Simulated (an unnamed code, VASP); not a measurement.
# C (amorphous carbon) in two plane-wave programs

Wanted: the spread between two codes on one cell, functional and k mesh. Of the first pair: The structure shown is the start of the unnamed-code relaxation below; VASP solves that cell, so the two are compared at the walk's first step.

Calculated with the unnamed code; plane waves, with VASP 6.6.1 beside it; PBE.

## Step 1: Starting point

The cell holds 159 atoms: 159 C. Cell: a = 12.341 Å, b = 12.341 Å, c = 12.341 Å, α = 90.0°, β = 90.0°, γ = 90.0°. It derives from C (amorphous carbon). As first built, before any earlier steps moved the atoms or strained the cell (in the runner's words): 160 atoms (160 C) placed at random at 1.7 g/cm^3, melted at 6000 K for 10 ps at fixed volume with the LCBOP (Los and Fasolino, Phys. Rev. B 68, 024107 (2003)). Quenched from 4800 K to 100 K at 500 K/ps and fixed volume, held 5 ps. Nearest the centre at fractional (0.631, 0.201, 0.424): C106 at 1.33 Å, C15 at 1.36 Å, C70 at 2.35 Å, C148 at 2.37 Å, C86 at 2.39 Å, C88 at 2.43 Å, C118 at 2.69 Å, C128 at 2.70 Å.

## Step 2: unnamed code: relaxation, PBE

The unnamed code runs on its default PAW (the set named soft_2) files.

The two programs are compared at the cell with which this relaxation starts, whose forces are those of its first step.

input.yaml reads:

```yaml
crystal:
  lattice:
    - [12.3406, 0.0, 0.0]
    - [0.0, 12.3406, 0.0]
    - [0.0, 0.0, 12.3406]
  atoms:
    - { symbol: C, position: [0.25612, 0.76552, 0.67207] }
    - { symbol: C, position: [0.73334, 0.8819, 0.03196] }
[... 1 atom line left out ...]
    - { symbol: C, position: [0.63614, 0.98543, 0.69918] }
    - { symbol: C, position: [0.89231, 0.04546, 0.47435] }
[... 1 atom line left out ...]
    - { symbol: C, position: [0.45434, 0.36801, 0.72903] }
[... 3 atom lines left out ...]
    - { symbol: C, position: [0.61213, 0.16636, 0.6457] }
    - { symbol: C, position: [0.77977, 0.17807, 0.10491] }
[... 2 atom lines left out ...]
    - { symbol: C, position: [0.55648, 0.25965, 0.48033] }
[... 6 atom lines left out ...]
    - { symbol: C, position: [0.42095, 0.98682, 0.41228] }
    - { symbol: C, position: [0.40649, 0.40526, 0.4475] }
[... 6 atom lines left out ...]
    - { symbol: C, position: [0.57603, 0.14603, 0.76123] }
    - { symbol: C, position: [0.71416, 0.46756, 0.5643] }
[... 2 atom lines left out ...]
    - { symbol: C, position: [0.4586, 0.34908, 0.20606] }
[... 2 atom lines left out ...]
    - { symbol: C, position: [0.44563, 0.48294, 0.36516] }
[... 1 atom line left out ...]
    - { symbol: C, position: [0.62274, 0.91298, 0.36913] }
    - { symbol: C, position: [0.81881, 0.47477, 0.60756] }
    - { symbol: C, position: [0.7468, 0.06218, 0.12575] }
[... 6 atom lines left out ...]
    - { symbol: C, position: [0.61265, 0.46153, 0.6402] }
[... 5 atom lines left out ...]
    - { symbol: C, position: [0.98873, 0.22921, 0.42991] }
    - { symbol: C, position: [0.78619, 0.04437, 0.43854] }
[... 2 atom lines left out ...]
    - { symbol: C, position: [0.76818, 0.38909, 0.14649] }
    - { symbol: C, position: [0.35162, 0.08412, 0.37381] }
[... 1 atom line left out ...]
    - { symbol: C, position: [0.77125, 0.4722, 0.23973] }
    - { symbol: C, position: [0.37283, 0.17589, 0.30365] }
[... 2 atom lines left out ...]
    - { symbol: C, position: [0.79565, 0.45652, 0.36842] }
[... 3 atom lines left out ...]
    - { symbol: C, position: [0.52099, 0.95191, 0.3824] }
    - { symbol: C, position: [0.659, 0.24675, 0.24076] }
    - { symbol: C, position: [0.96926, 0.32438, 0.37429] }
[... 1 atom line left out ...]
    - { symbol: C, position: [0.7312, 0.01192, 0.23174] }
    - { symbol: C, position: [0.552, 0.36954, 0.65765] }
[... 1 atom line left out ...]
    - { symbol: C, position: [0.70145, 0.0124, 0.51728] }
[... 6 atom lines left out ...]
    - { symbol: C, position: [0.93822, 0.0918, 0.57819] }
[... 2 atom lines left out ...]
    - { symbol: C, position: [0.46848, 0.30606, 0.42069] }
[... 1 atom line left out ...]
    - { symbol: C, position: [0.7475, 0.0755, 0.32738] }
[... 6 atom lines left out ...]
    - { symbol: C, position: [0.71439, 0.50137, 0.44542] }
[... 2 atom lines left out ...]
    - { symbol: C, position: [0.74826, 0.27016, 0.16479] }
[... 1 atom line left out ...]
    - { symbol: C, position: [0.69232, 0.90228, 0.26513] }
[... 3 atom lines left out ...]
    - { symbol: C, position: [0.64793, 0.05895, 0.6039] }
[... 1 atom line left out ...]
    - { symbol: C, position: [0.68492, 0.17367, 0.33493] }
[... 11 atom lines left out ...]
    - { symbol: C, position: [0.46013, 0.26311, 0.30381] }
[... 6 atom lines left out ...]
    - { symbol: C, position: [0.46333, 0.46043, 0.25069] }
[... 2 atom lines left out ...]
    - { symbol: C, position: [0.55392, 0.27628, 0.23284] }
[... 5 atom lines left out ...]
    - { symbol: C, position: [0.00085, 0.19255, 0.54748] }
    - { symbol: C, position: [0.89494, 0.41982, 0.41922] }
[... 12 atom lines left out ...]
    - { symbol: C, position: [0.57845, 0.26426, 0.59785] }
[... 9 atom lines left out ...]
    - { symbol: C, position: [0.36476, 0.29478, 0.68911] }
    - { symbol: C, position: [0.6872, 0.89823, 0.47195] }
kpoints:
  mp_grid: { grid: [1, 1, 1] }
hamiltonian:
  xc: pbe
scf:
  occupations: { method: gaussian, width: 0.05 }
output:
  forces: true
  eigenvalues: true
relax:
  f_tol: 0.05
  max_steps: 90
```

Launch:

```sh
$ dft run input.yaml --threads 4 --pin off --max-ram 8192MiB --backend cpu --events-out ev --progress --plain --runs-dir out
```

Numbers of over 12 decimals in the logs are rounded to 6 here.

The log of the run:

```text
Engine: dft, x86_64-unknown-linux-gnu
Pseudopotentials: kind: paw
Pseudopotential: C, paw, valence charge 4, recommended cutoff 420 eV (normal), C.paw
Functional definition: PBE
  parameter kappa = 0.804
  parameter beta = 0.066725
  exchange = pbe_x(kappa = kappa, mu = beta*pi^2/3)
  correlation = pbe_c(beta = beta)
Crystal: 159 atoms, lattice volume = 1879.355 Å³
Basis set: ecut = 420 eV, 36785 PW (Γ), exchange–correlation on 180×180×180 points (8 copies of the dense FFT grid, shifted against one another)
Bands: 477, of which v1, the nominal top of the filled ones, is band 318 counted from 1 (317 counted from 0)
Symmetry: 1 space group operations
Space group: P1 (ITA 1), of the structure as read, at distance tolerance 1.2e-4 Å
k-points: 1
Non-local potential: C, projectors of the file, l = 0: 2, l = 1: 2, l = 2: 1
PAW form: soft (Blöchl's): semilocal exchange-correlation on the pseudo side does not see the compensation charge
PAW one-centre angular grid: C, 110 points (default); XC on 64 Gauss nodes
Initial density: superposition of atomic densities (neutral atoms: chi_scale 0, normalization atom), corrected by the library's trained network
Initial wavefunctions: pseudopotential atomic-orbital guess
Functional: x = pbe(κ = 0.804, μ = 0.219515), c = pbe(β = 0.066725)
SCF iter   1: F=—  HF=-39765.105349 eV  |F-HF|=—  |Δ(HF+E_count)|=         —  Δρ=1.26e-2  dr2=6.14e0  ethr=1.77e-3  ⟨swp⟩=6.0  Hψ=2109  notcnv=0  defer=109
preconditioner: auto → Resta (q_TF=auto, 2.278 Å⁻¹)  ε∞=3.5  [insulator: Δε(μ)=0.203 eV  Ē_g=13.577 eV  σ=0.050 eV  W_gap=1.00  n_scr=388 (ndim 8)  ℏωp=21.6 eV  f_vac=0.201  D(μ)=0.74/eV (n_scr^D=0)  ε∞_Penn≈3.5  vacuum switching on, ρ_ref=1.3e-2 e/Å³]
SCF iter   2: F=—  HF=-39764.855931 eV  |F-HF|=—  |Δ(HF+E_count)|=   2.49e-1  Δρ=1.30e-2  dr2=1.04e1  ethr=9.66e-4  ⟨swp⟩=3.0  Hψ=788  notcnv=0  defer=151
preconditioner: auto → LDOS  [insulator: Δε(μ)=0.081 eV  Ē_g=13.591 eV  σ=0.050 eV  W_gap=0.75  n_scr=388 (ndim 8)  ℏωp=21.6 eV  f_vac=0.201  D(μ)=23.97/eV (n_scr^D=92)  ε∞_Penn≈3.5  β→1.0]
SCF iter   3: F=—  HF=-39764.203715 eV  |F-HF|=—  |Δ(HF+E_count)|=   6.52e-1  Δρ=3.21e-3  dr2=2.17e-1  ethr=9.66e-4  ⟨swp⟩=2.0  Hψ=367  notcnv=0  defer=151
SCF iter   4: F=—  HF=-39764.225075 eV  |F-HF|=—  |Δ(HF+E_count)|=   2.14e-2  Δρ=1.84e-3  dr2=1.10e-1  ethr=3.41e-5  ⟨swp⟩=2.0  Hψ=612  notcnv=0  defer=151
SCF iter   5: F=—  HF=-39764.211618 eV  |F-HF|=—  |Δ(HF+E_count)|=   1.35e-2  Δρ=8.49e-4  dr2=2.25e-2  ethr=1.73e-5  ⟨swp⟩=2.0  Hψ=602  notcnv=0  defer=151
SCF iter   6: F=—  HF=-39764.212799 eV  |F-HF|=—  |Δ(HF+E_count)|=   1.18e-3  Δρ=2.57e-4  dr2=1.52e-3  ethr=3.53e-6  ⟨swp⟩=2.0  Hψ=690  notcnv=0  defer=151
SCF iter   7: F=—  HF=-39764.212848 eV  |F-HF|=—  |Δ(HF+E_count)|=   4.91e-5  Δρ=1.14e-4  dr2=3.13e-4  ethr=2.38e-7  ⟨swp⟩=2.0  Hψ=602  notcnv=0  defer=151
SCF iter   8: F=-39764.212882 eV  HF=-39764.212877 eV  |F-HF|=5.14e-6  |Δ(HF+E_count)|=   2.86e-5  Δρ=4.10e-5  dr2=2.48e-5  ethr=9.83e-9  ⟨swp⟩=21.0  Hψ=3381  notcnv=0
SCF 1 converged in 8 iterations: F = -39764.212882 eV  dr2 = 2.48e-5
  greatest PAW one-centre occupation: 0.707 electrons in one spin orbital (limit 2), on the C atom at site 104 (counted from 0), in its partial waves of l = 0
relax step   1: F+E_penalty+E_count = -39764.21288185 eV  Δ(F+E_penalty+E_count) = +0.000e0 eV  max|allowed force component| = 3.508e0 eV/Å  Δτ_max = 0.0000 Å  (8 SCF iters, dr2 threshold 6.25e-5 eV, accepted)
Initial density: handed on by an earlier stage of this run
Initial wavefunctions: those handed on with the density
iter 1 solved again at ethr=1.47e-4 eV; its pass at ethr=3.10e-3 eV (dr2=9.36e-1 eV) is discarded
SCF iter   1: F=—  HF=-39765.169414 eV  |F-HF|=—  |Δ(HF+E_count)|=         —  Δρ=8.67e-3  dr2=9.43e-1  ethr=1.47e-4  ⟨swp⟩=1.0  Hψ=1492  notcnv=0  defer=151
preconditioner: auto → Resta (q_TF=auto, 2.278 Å⁻¹)  ε∞=3.6  [insulator: Δε(μ)=0.190 eV  Ē_g=13.519 eV  σ=0.050 eV  W_gap=0.99  n_scr=388 (ndim 8)  ℏωp=21.6 eV  f_vac=0.200  D(μ)=1.29/eV (n_scr^D=0)  ε∞_Penn≈3.6]
SCF iter   2: F=—  HF=-39764.985402 eV  |F-HF|=—  |Δ(HF+E_count)|=   1.84e-1  Δρ=4.32e-3  dr2=3.08e-1  ethr=1.47e-4  ⟨swp⟩=4.0  Hψ=567  notcnv=0  defer=151
SCF iter   3: F=—  HF=-39764.978307 eV  |F-HF|=—  |Δ(HF+E_count)|=   7.10e-3  Δρ=3.44e-3  dr2=5.64e-1  ethr=4.84e-5  ⟨swp⟩=4.0  Hψ=570  notcnv=0  defer=151
SCF iter   4: F=—  HF=-39764.950552 eV  |F-HF|=—  |Δ(HF+E_count)|=   2.78e-2  Δρ=1.84e-3  dr2=1.64e-1  ethr=4.84e-5  ⟨swp⟩=2.0  Hψ=558  notcnv=0  defer=151
SCF iter   5: F=—  HF=-39764.940325 eV  |F-HF|=—  |Δ(HF+E_count)|=   1.02e-2  Δρ=5.25e-4  dr2=9.96e-3  ethr=2.57e-5  ⟨swp⟩=2.0  Hψ=348  notcnv=0  defer=151
SCF iter   6: F=—  HF=-39764.943416 eV  |F-HF|=—  |Δ(HF+E_count)|=   3.09e-3  Δρ=2.73e-4  dr2=2.08e-3  ethr=1.57e-6  ⟨swp⟩=2.0  Hψ=557  notcnv=0  defer=151
[...]
- { symbol: C, position: [0.327165, 0.994686, 0.738405] }
    - { symbol: C, position: [0.456402, 0.643318, 0.272777] }
    - { symbol: C, position: [0.988927, 0.230611, 0.429769] }
    - { symbol: C, position: [0.779797, 0.054703, 0.446264] }
    - { symbol: C, position: [0.194964, 0.279757, 0.588195] }
    - { symbol: C, position: [0.284127, 0.278289, 0.142310] }
    - { symbol: C, position: [0.765569, 0.388594, 0.152311] }
    - { symbol: C, position: [0.349542, 0.087240, 0.373894] }
    - { symbol: C, position: [0.353479, 0.713943, 0.941002] }
    - { symbol: C, position: [0.770986, 0.474031, 0.242559] }
    - { symbol: C, position: [0.370381, 0.177919, 0.301839] }
    - { symbol: C, position: [0.487296, 0.547862, 0.067402] }
    - { symbol: C, position: [0.991561, 0.072887, 0.773463] }
    - { symbol: C, position: [0.797143, 0.457873, 0.368802] }
    - { symbol: C, position: [0.717741, 0.727786, 0.928404] }
    - { symbol: C, position: [0.990909, 0.569201, 0.544011] }
    - { symbol: C, position: [0.852638, 0.688214, 0.652193] }
    - { symbol: C, position: [0.519348, 0.953904, 0.389597] }
    - { symbol: C, position: [0.650511, 0.248262, 0.250180] }
    - { symbol: C, position: [0.969802, 0.325767, 0.374131] }
    - { symbol: C, position: [0.606292, 0.227508, 0.828445] }
    - { symbol: C, position: [0.721698, 0.023722, 0.245170] }
    - { symbol: C, position: [0.558191, 0.363392, 0.643889] }
    - { symbol: C, position: [0.023986, 0.448708, 0.238522] }
[...]
- { symbol: C, position: [0.967315, 0.664063, 0.614185] }
    - { symbol: C, position: [0.152870, 0.134052, 0.358485] }
    - { symbol: C, position: [0.367612, 0.713615, 0.287927] }
    - { symbol: C, position: [0.338997, 0.205459, 0.765253] }
    - { symbol: C, position: [0.301145, 0.326141, 0.599270] }
    - { symbol: C, position: [0.104037, 0.272183, 0.208521] }
    - { symbol: C, position: [0.370111, 0.288775, 0.684104] }
    - { symbol: C, position: [0.690200, 0.896223, 0.476414] }
```

The job ended after 2 min (4 threads of AMD EPYC 9R45 (Zen 5), shared host; peak memory 2.7 GiB).

## Step 3: VASP: single point, PBE, start cell, pair 1

The same cell, functional, mesh and smearing now go to VASP, with its own data sets.

Lines of VASP's logs that name or quote its potential files are left out.

INCAR reads:

```
SYSTEM = C
PREC = Accurate
ENCUT = 520
EDIFF = 1E-06
NELM = 120
ISMEAR = 0
SIGMA = 0.05
LREAL = Auto
ALGO = Normal
GGA = PE
NBANDS = 432
LORBIT = 11
LWAVE = .FALSE.
LCHARG = .FALSE.
ISIF = 2
LASPH = .TRUE.
GGA_COMPAT = .FALSE.
EFERMI = MIDGAP
NCORE = 4
```

POSCAR reads:

```
C
1.0
   12.3406000000      0.0000000000      0.0000000000
    0.0000000000     12.3406000000      0.0000000000
    0.0000000000      0.0000000000     12.3406000000
C
159
Direct
    0.2561220686      0.7655219357      0.6720661880
    0.7333435976      0.8819020145      0.0319595482
[... 1 atom line left out ...]
    0.6361360064      0.9854302060      0.6991799426
    0.8923066950      0.0454597021      0.4743529488
[... 1 atom line left out ...]
    0.4543377145      0.3680129005      0.7290326240
[... 3 atom lines left out ...]
    0.6121339319      0.1663614411      0.6456979401
    0.7797675964      0.1780707583      0.1049138616
[... 2 atom lines left out ...]
    0.5564802360      0.2596470188      0.4803332091
[... 6 atom lines left out ...]
    0.4209519796      0.9868239794      0.4122814126
    0.4064875290      0.4052639256      0.4474985009
[... 6 atom lines left out ...]
    0.5760335802      0.1460301768      0.7612271689
    0.7141630067      0.4675623552      0.5642999530
[... 2 atom lines left out ...]
    0.4586000681      0.3490835130      0.2060596729
[... 2 atom lines left out ...]
    0.4456266308      0.4829424825      0.3651605270
[... 1 atom line left out ...]
    0.6227411957      0.9129782993      0.3691311606
    0.8188094582      0.4747662188      0.6075636517
    0.7468032349      0.0621768796      0.1257475325
[... 6 atom lines left out ...]
    0.6126525453      0.4615334749      0.6402038799
[... 5 atom lines left out ...]
    0.9887282628      0.2292108974      0.4299061634
    0.7861935400      0.0443738554      0.4385362138
[... 2 atom lines left out ...]
    0.7681798292      0.3890896715      0.1464920668
    0.3516198564      0.0841207073      0.3738067841
[... 1 atom line left out ...]
    0.7712509927      0.4721974620      0.2397290245
    0.3728262807      0.1758909615      0.3036481208
[... 2 atom lines left out ...]
    0.7956501305      0.4565175113      0.3684180672
[... 3 atom lines left out ...]
    0.5209876343      0.9519067144      0.3823963178
    0.6590036141      0.2467465115      0.2407581479
    0.9692559519      0.3243764485      0.3742929841
[... 1 atom line left out ...]
    0.7311962141      0.0119200039      0.2317391375
    0.5519990924      0.3695363272      0.6576503574
[... 1 atom line left out ...]
    0.7014488761      0.0123981006      0.5172763075
[... 6 atom lines left out ...]
    0.9382201838      0.0918026676      0.5781890670
[... 2 atom lines left out ...]
    0.4684780319      0.3060629143      0.4206926730
[... 1 atom line left out ...]
    0.7475001216      0.0754987602      0.3273827853
[... 6 atom lines left out ...]
    0.7143899000      0.5013694634      0.4454159441
[... 2 atom lines left out ...]
    0.7482618349      0.2701570426      0.1647893944
[... 1 atom line left out ...]
    0.6923164190      0.9022818988      0.2651329757
[... 3 atom lines left out ...]
    0.6479263569      0.0589517528      0.6039009448
[... 1 atom line left out ...]
    0.6849180753      0.1736706481      0.3349269890
[... 11 atom lines left out ...]
    0.4601315981      0.2631071423      0.3038101875
[... 6 atom lines left out ...]
    0.4633324150      0.4604314215      0.2506928350
[... 2 atom lines left out ...]
    0.5539195825      0.2762831629      0.2328411909
[... 5 atom lines left out ...]
    0.0008508500      0.1925514157      0.5474774322
    0.8949402784      0.4198175129      0.4192178662
[... 12 atom lines left out ...]
    0.5784483737      0.2642578157      0.5978477546
[... 9 atom lines left out ...]
    0.3647634637      0.2947830738      0.6891074988
    0.6872032154      0.8982302319      0.4719462587
```

KPOINTS reads:

```
Automatic mesh
0
Gamma
1 1 1
0 0 0
```

The projector-augmented-wave data sets are C (PBE family, release 64).

Launch:

```sh
$ mpirun -np 16 vasp_gam
```

The log of the run:

```text
[banner, memory and clock lines left out]
running   16 mpi-ranks, on    1 nodes
[...]
LDA part: xc-table for (Slater+PW92), standard interpolation
 POSCAR, INCAR and KPOINTS ok, starting setup
[...]
entering main loop
       N       E                     dE             d eps       ncg     rms          rms(c)
DAV:   1     0.467337632527E+04    0.46734E+04   -0.35263E+05   872   0.141E+03
DAV:   2    -0.913318180078E+03   -0.55867E+04   -0.52956E+04  1096   0.327E+02
DAV:   3    -0.139575103876E+04   -0.48243E+03   -0.46978E+03  1056   0.963E+01
DAV:   4    -0.141208403763E+04   -0.16333E+02   -0.16182E+02  1104   0.189E+01
[...]
DAV:  20    -0.133163288273E+04    0.13421E-04   -0.11495E-05   952   0.518E-03    0.512E-03
DAV:  21    -0.133163288052E+04    0.22116E-05   -0.37241E-06   704   0.291E-03    0.296E-03
DAV:  22    -0.133163288048E+04    0.37362E-07   -0.14555E-06   608   0.194E-03
   1 F= -.13316329E+04 E0= -.13316303E+04  d E =-.516437E-02
```

From OUTCAR (step 3):

```text
  FREE ENERGIE OF THE ION-ELECTRON SYSTEM (eV)
  ---------------------------------------------------
  free  energy   TOTEN  =     -1331.6328804789 eV

  energy  without entropy=    -1331.6277161115  energy(sigma->0) =    -1331.63029830
```

The run ends at a pressure of -8.96 GPa, with forces up to 4.3 eV/Å.

## Step 4: Side by side

Known differences besides the potentials themselves: the cutoff is 420 eV in the unnamed code and 520 eV in VASP (PREC = Accurate, projectors in real space). Total energies have different zeros and are not compared.

Forces on 10 of the 159 atoms, those with the largest forces and the largest differences (eV/Å; atoms numbered as in POSCAR):

```tsv
atom	unnamed code x, y, z	VASP x, y, z
C15	-2.025, 1.411, -0.337	-2.010, 1.398, -0.352
C17	-0.014, -0.017, -0.006	-0.009, -0.030, -0.112
C70	0.442, -1.485, 2.022	0.429, -1.474, 2.016
C82	-0.006, -0.008, 0.002	-0.067, 0.032, 0.078
C86	3.282, -2.068, 1.307	3.268, -2.069, 1.294
C88	-1.836, 3.508, 1.785	-1.818, 3.500, 1.796
C106	0.550, -0.470, -2.076	0.532, -0.440, -2.053
C109	0.006, 0.024, -0.017	0.098, 0.054, 0.018
C128	-0.956, 0.305, 0.129	-0.928, 0.300, 0.117
C148	0.453, -0.721, -1.684	0.453, -0.698, -1.668
```

The forces differ by 20 meV/Å r.m.s., which is 5.4 % of the r.m.s. force of 0.361 eV/Å (both taken over all components).

## Step 5: unnamed code: relaxation, PBE

This run makes the geometry at which the two programs are then compared.

The structure compared here is the end of the unnamed-code relaxation.

This is the run of step 2 again, met here at its other cell.

[end of part 1 of 2]

[Lines on the potential files, build, host, timing and source positions are cut from VASP's logs without a mark.]

[Logs are printed without paths, hosts, clocks, repeated set-up lines and the standing remarks that a program may print on its own settings, such as how far it seeks lower states.]

[Hosts, paths, dates, database ids (printed as entryN), source tags and the programs' standing remarks are cut or masked in the printed files.]

[VASP runs that did not converge can be left out without a line of their own.]
